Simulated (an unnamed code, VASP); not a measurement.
**SiGe3O8 (amorphous 25SiO2-75GeO2 (mol %)) in two plane-wave programs**

Wanted: the spread between two codes on one cell, functional and k mesh. Of the first pair: The structure shown is the start of the unnamed-code relaxation below; VASP solves that cell, so the two are compared at the walk's first step.

Program: the unnamed code. Level of theory: plane waves, with VASP 6.6.1 beside it; PBE. Results are calculated unless marked as measured.

## 1. The structure

The cell holds 96 atoms: 8 Si, 24 Ge and 64 O. Cell: a = 11.460 Å, b = 11.460 Å, c = 11.460 Å, α = 90.0°, β = 90.0°, γ = 90.0°. As first built, before any earlier steps moved the atoms or strained the cell (in the runner's words): 96 atoms (8 Si, 24 Ge, 64 O) placed at random at 3.3 g/cm^3, melted at 5000 K for 10 ps at fixed volume with the Morse and Coulomb pair potential with partial charges (Pedone, Malavasi, Menziani, Cormack and Segre, J. Phys. Chem. B 110, 11780 (2006)). Quenched from 5000 K to 300 K at 50 K/ps and fixed volume, held 5 ps, then minimised at fixed cell.

## 2. The unnamed code: relaxation, PBE

The unnamed code runs on its default PAW (the set named soft_2) files.

The two programs are compared at the cell with which this relaxation starts, whose forces are those of its first step.

Contents of input.yaml:

```yaml
crystal:
  lattice:
    - [11.4603, 0.0, 0.0]
    - [0.0, 11.4603, 0.0]
    - [0.0, 0.0, 11.4603]
  atoms:
    - { symbol: Si, position: [0.71608, 0.83564, 0.73051] }
    - { symbol: Si, position: [0.10331, 0.73101, 0.26866] }
    - { symbol: Si, position: [0.62545, 0.16309, 0.21015] }
    - { symbol: Si, position: [0.52295, 0.63691, 0.24822] }
    - { symbol: Si, position: [0.31434, 0.74103, 0.86766] }
    - { symbol: Si, position: [0.39909, 0.88858, 0.46158] }
    - { symbol: Si, position: [0.53609, 0.62457, 0.75262] }
    - { symbol: Si, position: [0.61965, 0.28128, 0.4669] }
    - { symbol: Ge, position: [0.27192, 0.95748, 0.22382] }
    - { symbol: Ge, position: [0.3535, 0.2183, 0.18628] }
    - { symbol: Ge, position: [0.82936, 0.45347, 0.40496] }
    - { symbol: Ge, position: [0.25573, 0.34479, 0.95026] }
    - { symbol: Ge, position: [0.92208, 0.9927, 0.4662] }
    - { symbol: Ge, position: [0.87554, 0.19522, 0.07211] }
    - { symbol: Ge, position: [0.03078, 0.10101, 0.71718] }
    - { symbol: Ge, position: [0.89832, 0.71951, 0.53849] }
    - { symbol: Ge, position: [0.73574, 0.5049, 0.12155] }
    - { symbol: Ge, position: [0.48385, 0.50814, 0.49355] }
    - { symbol: Ge, position: [0.25268, 0.64014, 0.49397] }
    - { symbol: Ge, position: [0.68743, 0.40077, 0.85745] }
    - { symbol: Ge, position: [0.09708, 0.62216, 0.73375] }
    - { symbol: Ge, position: [0.8837, 0.74658, 0.11444] }
    - { symbol: Ge, position: [0.30218, 0.12029, 0.60241] }
    - { symbol: Ge, position: [0.62614, 0.88312, 0.16854] }
    - { symbol: Ge, position: [0.91073, 0.93954, 0.92106] }
    - { symbol: Ge, position: [0.64433, 0.01417, 0.53981] }
    - { symbol: Ge, position: [0.97283, 0.36009, 0.83497] }
    - { symbol: Ge, position: [0.28009, 0.34957, 0.41048] }
    - { symbol: Ge, position: [0.28494, 0.60155, 0.10148] }
    - { symbol: Ge, position: [0.01639, 0.23964, 0.32928] }
[... 60 atom lines left out ...]
    - { symbol: O, position: [0.54907, 0.89693, 0.03887] }
    - { symbol: O, position: [0.15002, 0.68037, 0.3937] }
    - { symbol: O, position: [0.29071, 0.24083, 0.51156] }
    - { symbol: O, position: [0.33062, 0.96229, 0.08602] }
    - { symbol: O, position: [0.18644, 0.70916, 0.81984] }
    - { symbol: O, position: [0.19755, 0.5941, 0.62205] }
kpoints:
  mp_grid: { grid: [1, 1, 1] }
hamiltonian:
  xc: pbe
scf:
  occupations: { method: fermi_dirac, width: 0.025 }
output:
  forces: true
relax:
  f_tol: 0.04
  max_steps: 250
  cell: {}
```

On the command line:

```console
$ dft run input.yaml --threads 4 --pin off --max-ram 8192MiB --backend cpu --events-out ev --progress --plain --runs-dir out
```

Numbers of over 12 decimals in the logs are rounded to 6 here.

Output:

```text
Engine: dft, aarch64-unknown-linux-gnu
Pseudopotentials: kind: paw
Pseudopotential: Si, paw, valence charge 4, recommended cutoff 420 eV (normal), Si.paw
Pseudopotential: Ge, paw, valence charge 14, recommended cutoff 420 eV (normal), Ge.paw
Pseudopotential: O, paw, valence charge 6, recommended cutoff 420 eV (normal), O.paw
Functional definition: PBE
  parameter kappa = 0.804
  parameter beta = 0.066725
  exchange = pbe_x(kappa = kappa, mu = beta*pi^2/3)
  correlation = pbe_c(beta = beta)
Crystal: 96 atoms, lattice volume = 1505.178 Å³
Basis set: ecut = 420 eV, 29423 PW (Γ), exchange–correlation on 160×160×160 points (8 copies of the dense FFT grid, shifted against one another)
Bands: 472, of which v1, the nominal top of the filled ones, is band 376 counted from 1 (375 counted from 0)
Symmetry: 1 space group operations
Space group: P1 (ITA 1), of the structure as read, at distance tolerance 1.1e-4 Å
k-points: 1
Non-local potential: Si, projectors of the file, l = 0: 2, l = 1: 2, l = 2: 2
Non-local potential: Ge, projectors of the file, l = 0: 2, l = 1: 2, l = 2: 3, l = 3: 1
Non-local potential: O, projectors of the file, l = 0: 2, l = 1: 2, l = 2: 1
PAW form: soft (Blöchl's): semilocal exchange-correlation on the pseudo side does not see the compensation charge
PAW one-centre angular grid: Si, 110 points (default); XC on 64 Gauss nodes
PAW one-centre angular grid: Ge, 590 points (default); XC on 64 Gauss nodes
PAW one-centre angular grid: O, 110 points (default); XC on 64 Gauss nodes
Initial density: superposition of atomic densities (neutral atoms: chi_scale 0, normalization atom), corrected by the library's trained network
Initial wavefunctions: pseudopotential atomic-orbital guess
Functional: x = pbe(κ = 0.804, μ = 0.219515), c = pbe(β = 0.066725)
SCF iter   1: F=—  HF=-144488.642082 eV  |F-HF|=—  |Δ(HF+E_count)|=         —  Δρ=2.78e-3  dr2=1.89e-1  ethr=1.77e-3  ⟨swp⟩=5.0  Hψ=1769  notcnv=0  defer=74
preconditioner: auto → Resta (q_TF=auto, 2.430 Å⁻¹)  ε∞=2.7  [insulator: Δε(μ)=2.074 eV  Ē_g=20.416 eV  σ=0.025 eV  W_gap=1.00  n_scr=364 (ndim 8)  ℏωp=26.2 eV  f_vac=0.281  D(μ)=0.00/eV (n_scr^D=0)  ε∞_Penn≈2.7]
SCF iter   2: F=—  HF=-144488.630047 eV  |F-HF|=—  |Δ(HF+E_count)|=   1.20e-2  Δρ=1.50e-3  dr2=3.88e-2  ethr=2.51e-5  ⟨swp⟩=2.0  Hψ=808  notcnv=0  defer=87
SCF iter   3: F=—  HF=-144488.625983 eV  |F-HF|=—  |Δ(HF+E_count)|=   4.06e-3  Δρ=6.93e-4  dr2=9.56e-3  ethr=5.15e-6  ⟨swp⟩=2.0  Hψ=770  notcnv=0  defer=87
SCF iter   4: F=—  HF=-144488.624549 eV  |F-HF|=—  |Δ(HF+E_count)|=   1.43e-3  Δρ=2.19e-4  dr2=8.24e-4  ethr=1.27e-6  ⟨swp⟩=2.0  Hψ=649  notcnv=0  defer=87
SCF iter   5: F=—  HF=-144488.624574 eV  |F-HF|=—  |Δ(HF+E_count)|=   2.54e-5  Δρ=1.32e-4  dr2=2.26e-4  ethr=1.10e-7  ⟨swp⟩=2.0  Hψ=755  notcnv=0  defer=87
SCF iter   6: F=—  HF=-144488.624553 eV  |F-HF|=—  |Δ(HF+E_count)|=   2.15e-5  Δρ=3.29e-5  dr2=1.65e-5  ethr=3.00e-8  ⟨swp⟩=2.0  Hψ=755  notcnv=0  defer=87
SCF iter   7: F=—  HF=-144488.624838 eV  |F-HF|=—  |Δ(HF+E_count)|=   2.85e-4  Δρ=1.45e-5  dr2=3.13e-6  ethr=2.19e-9  ⟨swp⟩=2.0  Hψ=848  notcnv=0  defer=87
SCF iter   8: F=—  HF=-144488.624840 eV  |F-HF|=—  |Δ(HF+E_count)|=   1.99e-6  Δρ=7.49e-6  dr2=7.40e-7  ethr=4.16e-10  ⟨swp⟩=2.0  Hψ=761  notcnv=0  defer=87
SCF iter   9: F=-144488.624840 eV  HF=-144488.624840 eV  |F-HF|=2.49e-8  |Δ(HF+E_count)|=   7.04e-9  Δρ=2.15e-6  dr2=6.58e-8  ethr=1.33e-11  ⟨swp⟩=3.0  Hψ=1612  notcnv=0
SCF 1 converged in 9 iterations: F = -144488.624840 eV  dr2 = 6.58e-8
  greatest PAW one-centre occupation: 0.999 electrons in one spin orbital (limit 2), on the Ge atom at site 26 (counted from 0), in its partial waves of l = 2
relax step   1: F+E_penalty+E_count = -144488.62483964 eV  Δ(F+E_penalty+E_count) = +0.000e0 eV  max|allowed force component| = 2.906e0 eV/Å  Δτ_max = 0.0000 Å  P = +5.375 GPa  Ω = 1505.178 Å³  (9 SCF iters, dr2 threshold 1.00e-7 eV, accepted)
Crystal: 96 atoms, lattice volume = 1534.431 Å³
Basis set: ecut = 420 eV, 30041 PW (Γ), exchange–correlation on 160×160×160 points (8 copies of the dense FFT grid, shifted against one another)
Initial density: handed on by an earlier stage of this run
Initial wavefunctions: those handed on with the density
iter 1 solved again at ethr=2.55e-4 eV; its pass at ethr=3.10e-3 eV (dr2=1.92e0 eV) is discarded
SCF iter   1: F=—  HF=-144493.311961 eV  |F-HF|=—  |Δ(HF+E_count)|=         —  Δρ=1.87e-2  dr2=1.93e0  ethr=2.55e-4  ⟨swp⟩=7.0  Hψ=2147  notcnv=0
preconditioner: auto → Resta (q_TF=auto, 2.423 Å⁻¹)  ε∞=2.6  [insulator: Δε(μ)=1.975 eV  Ē_g=20.301 eV  σ=0.025 eV  W_gap=1.00  n_scr=368 (ndim 8)  ℏωp=26.0 eV  f_vac=0.289  D(μ)=0.00/eV (n_scr^D=0)  ε∞_Penn≈2.6]
SCF iter   2: F=—  HF=-144492.919037 eV  |F-HF|=—  |Δ(HF+E_count)|=   3.93e-1  Δρ=8.83e-3  dr2=4.10e-1  ethr=2.55e-4  ⟨swp⟩=6.0  Hψ=954  notcnv=0  defer=1
[...]
atom  92  O      0.01099829    -0.00369796    -0.00896870
  atom  93  O     -0.00151678    -0.00479024     0.00405281
  atom  94  O      0.00982017    -0.00445052     0.00522559
  atom  95  O      0.00264070    -0.00104855     0.00336906
  atom  96  O      0.00437642    -0.00098540    -0.01032070
  max |Σ_I F_I| component: 1.92e-5 eV/Å
--- Stress (GPa, compression-positive) ---
        0.016753       0.000007      -0.007149
        0.000007       0.009036       0.001717
       -0.007149       0.001717       0.006994
  P = ⅓ Tr σ = 0.0109 GPa (0.109 kbar)
--- Relaxed structure (30 steps of the walk, 26 accepted, 4 SCFs on fresh bases) ---
  F+E_penalty+E_count = -144498.22602770 eV   max|allowed force component| = 1.642e-2 eV/Å   (the final SCF, on the basis selected at the relaxed cell)
  cell:  # Å, volume = 1452.5487 Å³
    - [11.617288, -0.660046, -0.326076]
    - [-0.660046, 10.878157, -0.137320]
    - [-0.326076, -0.137320, 11.545139]
  atoms:
    - { symbol: Si, position: [0.723695, 0.842796, 0.719849] }
    - { symbol: Si, position: [0.112829, 0.712384, 0.238450] }
    - { symbol: Si, position: [0.622592, 0.173293, 0.206114] }
    - { symbol: Si, position: [0.511978, 0.627498, 0.243714] }
    - { symbol: Si, position: [0.326743, 0.721827, 0.855779] }
    - { symbol: Si, position: [0.392713, 0.886699, 0.476678] }
    - { symbol: Si, position: [0.535439, 0.626722, 0.749908] }
    - { symbol: Si, position: [0.619146, 0.293468, 0.462136] }
    - { symbol: Ge, position: [0.310225, 0.933226, 0.223566] }
    - { symbol: Ge, position: [0.358551, 0.206750, 0.177615] }
    - { symbol: Ge, position: [0.824879, 0.463279, 0.395258] }
    - { symbol: Ge, position: [0.251385, 0.295588, 0.943042] }
    - { symbol: Ge, position: [0.920657, 1.008807, 0.497430] }
    - { symbol: Ge, position: [0.867136, 0.205035, 0.068065] }
    - { symbol: Ge, position: [0.048926, 0.134261, 0.752066] }
    - { symbol: Ge, position: [0.898147, 0.731511, 0.552347] }
    - { symbol: Ge, position: [0.714296, 0.522094, 0.125090] }
    - { symbol: Ge, position: [0.481904, 0.504489, 0.485842] }
    - { symbol: Ge, position: [0.238361, 0.630190, 0.486863] }
    - { symbol: Ge, position: [0.686576, 0.424720, 0.860982] }
    - { symbol: Ge, position: [0.091053, 0.615101, 0.719688] }
    - { symbol: Ge, position: [0.879431, 0.780265, 0.131179] }
    - { symbol: Ge, position: [0.292974, 0.114556, 0.604923] }
    - { symbol: Ge, position: [0.644764, 0.890623, 0.161049] }
    - { symbol: Ge, position: [0.910450, 0.954014, 0.922375] }
    - { symbol: Ge, position: [0.657270, 0.030670, 0.550380] }
    - { symbol: Ge, position: [0.947224, 0.367216, 0.834608] }
    - { symbol: Ge, position: [0.261084, 0.329204, 0.395314] }
    - { symbol: Ge, position: [0.274054, 0.577712, 0.090748] }
    - { symbol: Ge, position: [-0.00997038, 0.244599, 0.333852] }
    - { symbol: Ge, position: [0.462337, 0.948366, 0.971052] }
    - { symbol: Ge, position: [0.472316, 0.206744, 0.819251] }
    - { symbol: O, position: [0.892976, 0.326966, 0.407281] }
    - { symbol: O, position: [0.633767, 0.187534, 0.555763] }
    - { symbol: O, position: [0.260157, 0.428607, 0.034937] }
    - { symbol: O, position: [0.942288, 0.244055, 0.730829] }
    - { symbol: O, position: [0.381707, 0.861638, 0.336288] }
    - { symbol: O, position: [0.376222, 0.312534, 0.859790] }
    - { symbol: O, position: [0.964068, 0.854450, 0.026797] }
    - { symbol: O, position: [0.301279, 0.980571, 0.517003] }
    - { symbol: O, position: [0.608357, 0.289140, 0.798150] }
    - { symbol: O, position: [0.830693, 0.064588, -0.012122] }
    - { symbol: O, position: [0.984424, 0.709466, 0.679217] }
    - { symbol: O, position: [0.922858, 0.329168, 0.983532] }
    - { symbol: O, position: [0.372464, 0.606618, 0.213817] }
    - { symbol: O, position: [0.491040, 0.344258, 0.474440] }
    - { symbol: O, position: [0.813021, 0.851619, 0.833268] }
    - { symbol: O, position: [0.035300, 0.026986, 0.867453] }
    - { symbol: O, position: [0.527796, 0.932241, 0.512170] }
    - { symbol: O, position: [0.948642, 0.853872, 0.463120] }
    - { symbol: O, position: [0.962276, 0.027840, 0.643799] }
    - { symbol: O, position: [0.770753, 0.018372, 0.456140] }
    - { symbol: O, position: [0.402955, 0.630256, 0.787086] }
    - { symbol: O, position: [0.121190, 0.268515, 0.860432] }
    - { symbol: O, position: [0.634596, 0.240293, 0.333776] }
    - { symbol: O, position: [0.325712, 0.687145, -0.0078382] }
[...]
- { symbol: O, position: [0.898501, 0.596753, 0.463879] }
    - { symbol: O, position: [0.351906, 0.746950, 0.530652] }
    - { symbol: O, position: [0.592507, 0.885565, 0.013315] }
    - { symbol: O, position: [0.151393, 0.669725, 0.369733] }
    - { symbol: O, position: [0.258346, 0.239403, 0.517331] }
    - { symbol: O, position: [0.373714, 0.946074, 0.090371] }
    - { symbol: O, position: [0.198098, 0.718466, 0.794353] }
    - { symbol: O, position: [0.154523, 0.559335, 0.593020] }
```

The job ended after 11 min (4 threads of Arm Neoverse V2, shared host; peak memory 2.2 GiB).

## 3. VASP: single point, PBE, start cell, pair 1

The same cell, functional, mesh and smearing now go to VASP, with its own data sets.

Lines of VASP's logs that name or quote its potential files are left out.

Contents of INCAR:

```
SYSTEM = SiGe3O8
PREC = Accurate
ENCUT = 520
EDIFF = 1E-06
NELM = 120
ISMEAR = -1
SIGMA = 0.025
LREAL = Auto
ALGO = Normal
GGA = PE
NBANDS = 448
LORBIT = 11
LWAVE = .FALSE.
LCHARG = .FALSE.
ISIF = 2
LASPH = .TRUE.
GGA_COMPAT = .FALSE.
EFERMI = MIDGAP
NCORE = 2
```

Contents of POSCAR:

```
SiGe3O8
1.0
   11.4603000000      0.0000000000      0.0000000000
    0.0000000000     11.4603000000      0.0000000000
    0.0000000000      0.0000000000     11.4603000000
Si Ge O
8 24 64
Direct
    0.7160807309      0.8356413008      0.7305131628
    0.1033131768      0.7310105320      0.2686578885
    0.6254461053      0.1630934618      0.2101515667
    0.5229531513      0.6369117737      0.2482221233
    0.3143373210      0.7410277218      0.8676561696
    0.3990907742      0.8885805782      0.4615760495
    0.5360941686      0.6245735277      0.7526242769
    0.6196521906      0.2812840851      0.4668987723
    0.2719213284      0.9574792981      0.2238161305
    0.3534985995      0.2183014406      0.1862778461
    0.8293587428      0.4534698045      0.4049632209
    0.2557262899      0.3447902760      0.9502630821
    0.9220788287      0.9926965263      0.4662007103
    0.8755442702      0.1952217656      0.0721098052
    0.0307758087      0.1010095722      0.7171801785
    0.8983185431      0.7195099605      0.5384937567
    0.7357399021      0.5048995227      0.1215500467
    0.4838529532      0.5081367852      0.4935472893
    0.2526809944      0.6401403105      0.4939661265
    0.6874340113      0.4007661231      0.8574470127
    0.0970829734      0.6221564881      0.7337504254
    0.8837028699      0.7465773147      0.1144385400
    0.3021823163      0.1202935351      0.6024100591
    0.6261441673      0.8831182430      0.1685383454
    0.9107265953      0.9395391046      0.9210579130
    0.6443286825      0.0141706587      0.5398113487
    0.9728279364      0.3600865597      0.8349694162
    0.2800886539      0.3495720007      0.4104779107
    0.2849401848      0.6015462073      0.1014807640
    0.0163870056      0.2396359607      0.3292758479
[... 60 atom lines left out ...]
    0.5490693961      0.8969311449      0.0388733279
    0.1500222507      0.6803661335      0.3936982452
    0.2907079221      0.2408313918      0.5115572891
    0.3306196173      0.9622872002      0.0860186906
    0.1864436359      0.7091611912      0.8198389222
    0.1975515475      0.5941031212      0.6220517787
```

Contents of KPOINTS:

```
Automatic mesh
0
Gamma
1 1 1
0 0 0
```

Potentials, in the order of the species: Si, Ge_d and O (PBE family, release 64).

On the command line:

```console
$ mpirun -np 8 vasp_gam
```

Output:

```text
[banner, memory and clock lines left out]
running    8 mpi-ranks, on    1 nodes
[...]
LDA part: xc-table for (Slater+PW92), standard interpolation
 POSCAR, INCAR and KPOINTS ok, starting setup
[...]
entering main loop
       N       E                     dE             d eps       ncg     rms          rms(c)
DAV:   1     0.248263553699E+05    0.24826E+05   -0.24740E+05  1160   0.406E+03
DAV:   2     0.538196752644E+04   -0.19444E+05   -0.18381E+05   920   0.117E+03
DAV:   3     0.248162617594E+02   -0.53572E+04   -0.50310E+04   992   0.388E+02
DAV:   4    -0.706740832350E+03   -0.73156E+03   -0.71855E+03  1032   0.167E+02
[...]
DAV:  17    -0.635779365461E+03   -0.73805E-05   -0.16796E-04  1248   0.484E-02    0.110E-02
DAV:  18    -0.635779364210E+03    0.12509E-05   -0.26980E-05  1304   0.278E-02    0.641E-03
DAV:  19    -0.635779364023E+03    0.18654E-06   -0.88120E-06   960   0.158E-02
   1 F= -.63577936E+03 E0= -.63577936E+03  d E =-.766089E-15
```

From OUTCAR (step 3):

```text
  FREE ENERGIE OF THE ION-ELECTRON SYSTEM (eV)
  ---------------------------------------------------
  free  energy   TOTEN  =      -635.7793640231 eV

  energy  without entropy=     -635.7793640231  energy(sigma->0) =     -635.77936402
```

The run ends at a pressure of 4.95 GPa, with forces up to 3.1 eV/Å.

(Part 1 of 2 ends here.)

[Lines on the potential files, build, host, timing and source positions are cut from VASP's logs without a mark.]

[Logs are printed without paths, hosts, clocks, repeated set-up lines and the standing remarks that a program may print on its own settings, such as how far it seeks lower states.]

[Hosts, paths, dates, database ids (printed as entryN), source tags and the programs' standing remarks are cut or masked in the printed files.]

[VASP runs that did not converge can be left out without a line of their own.]
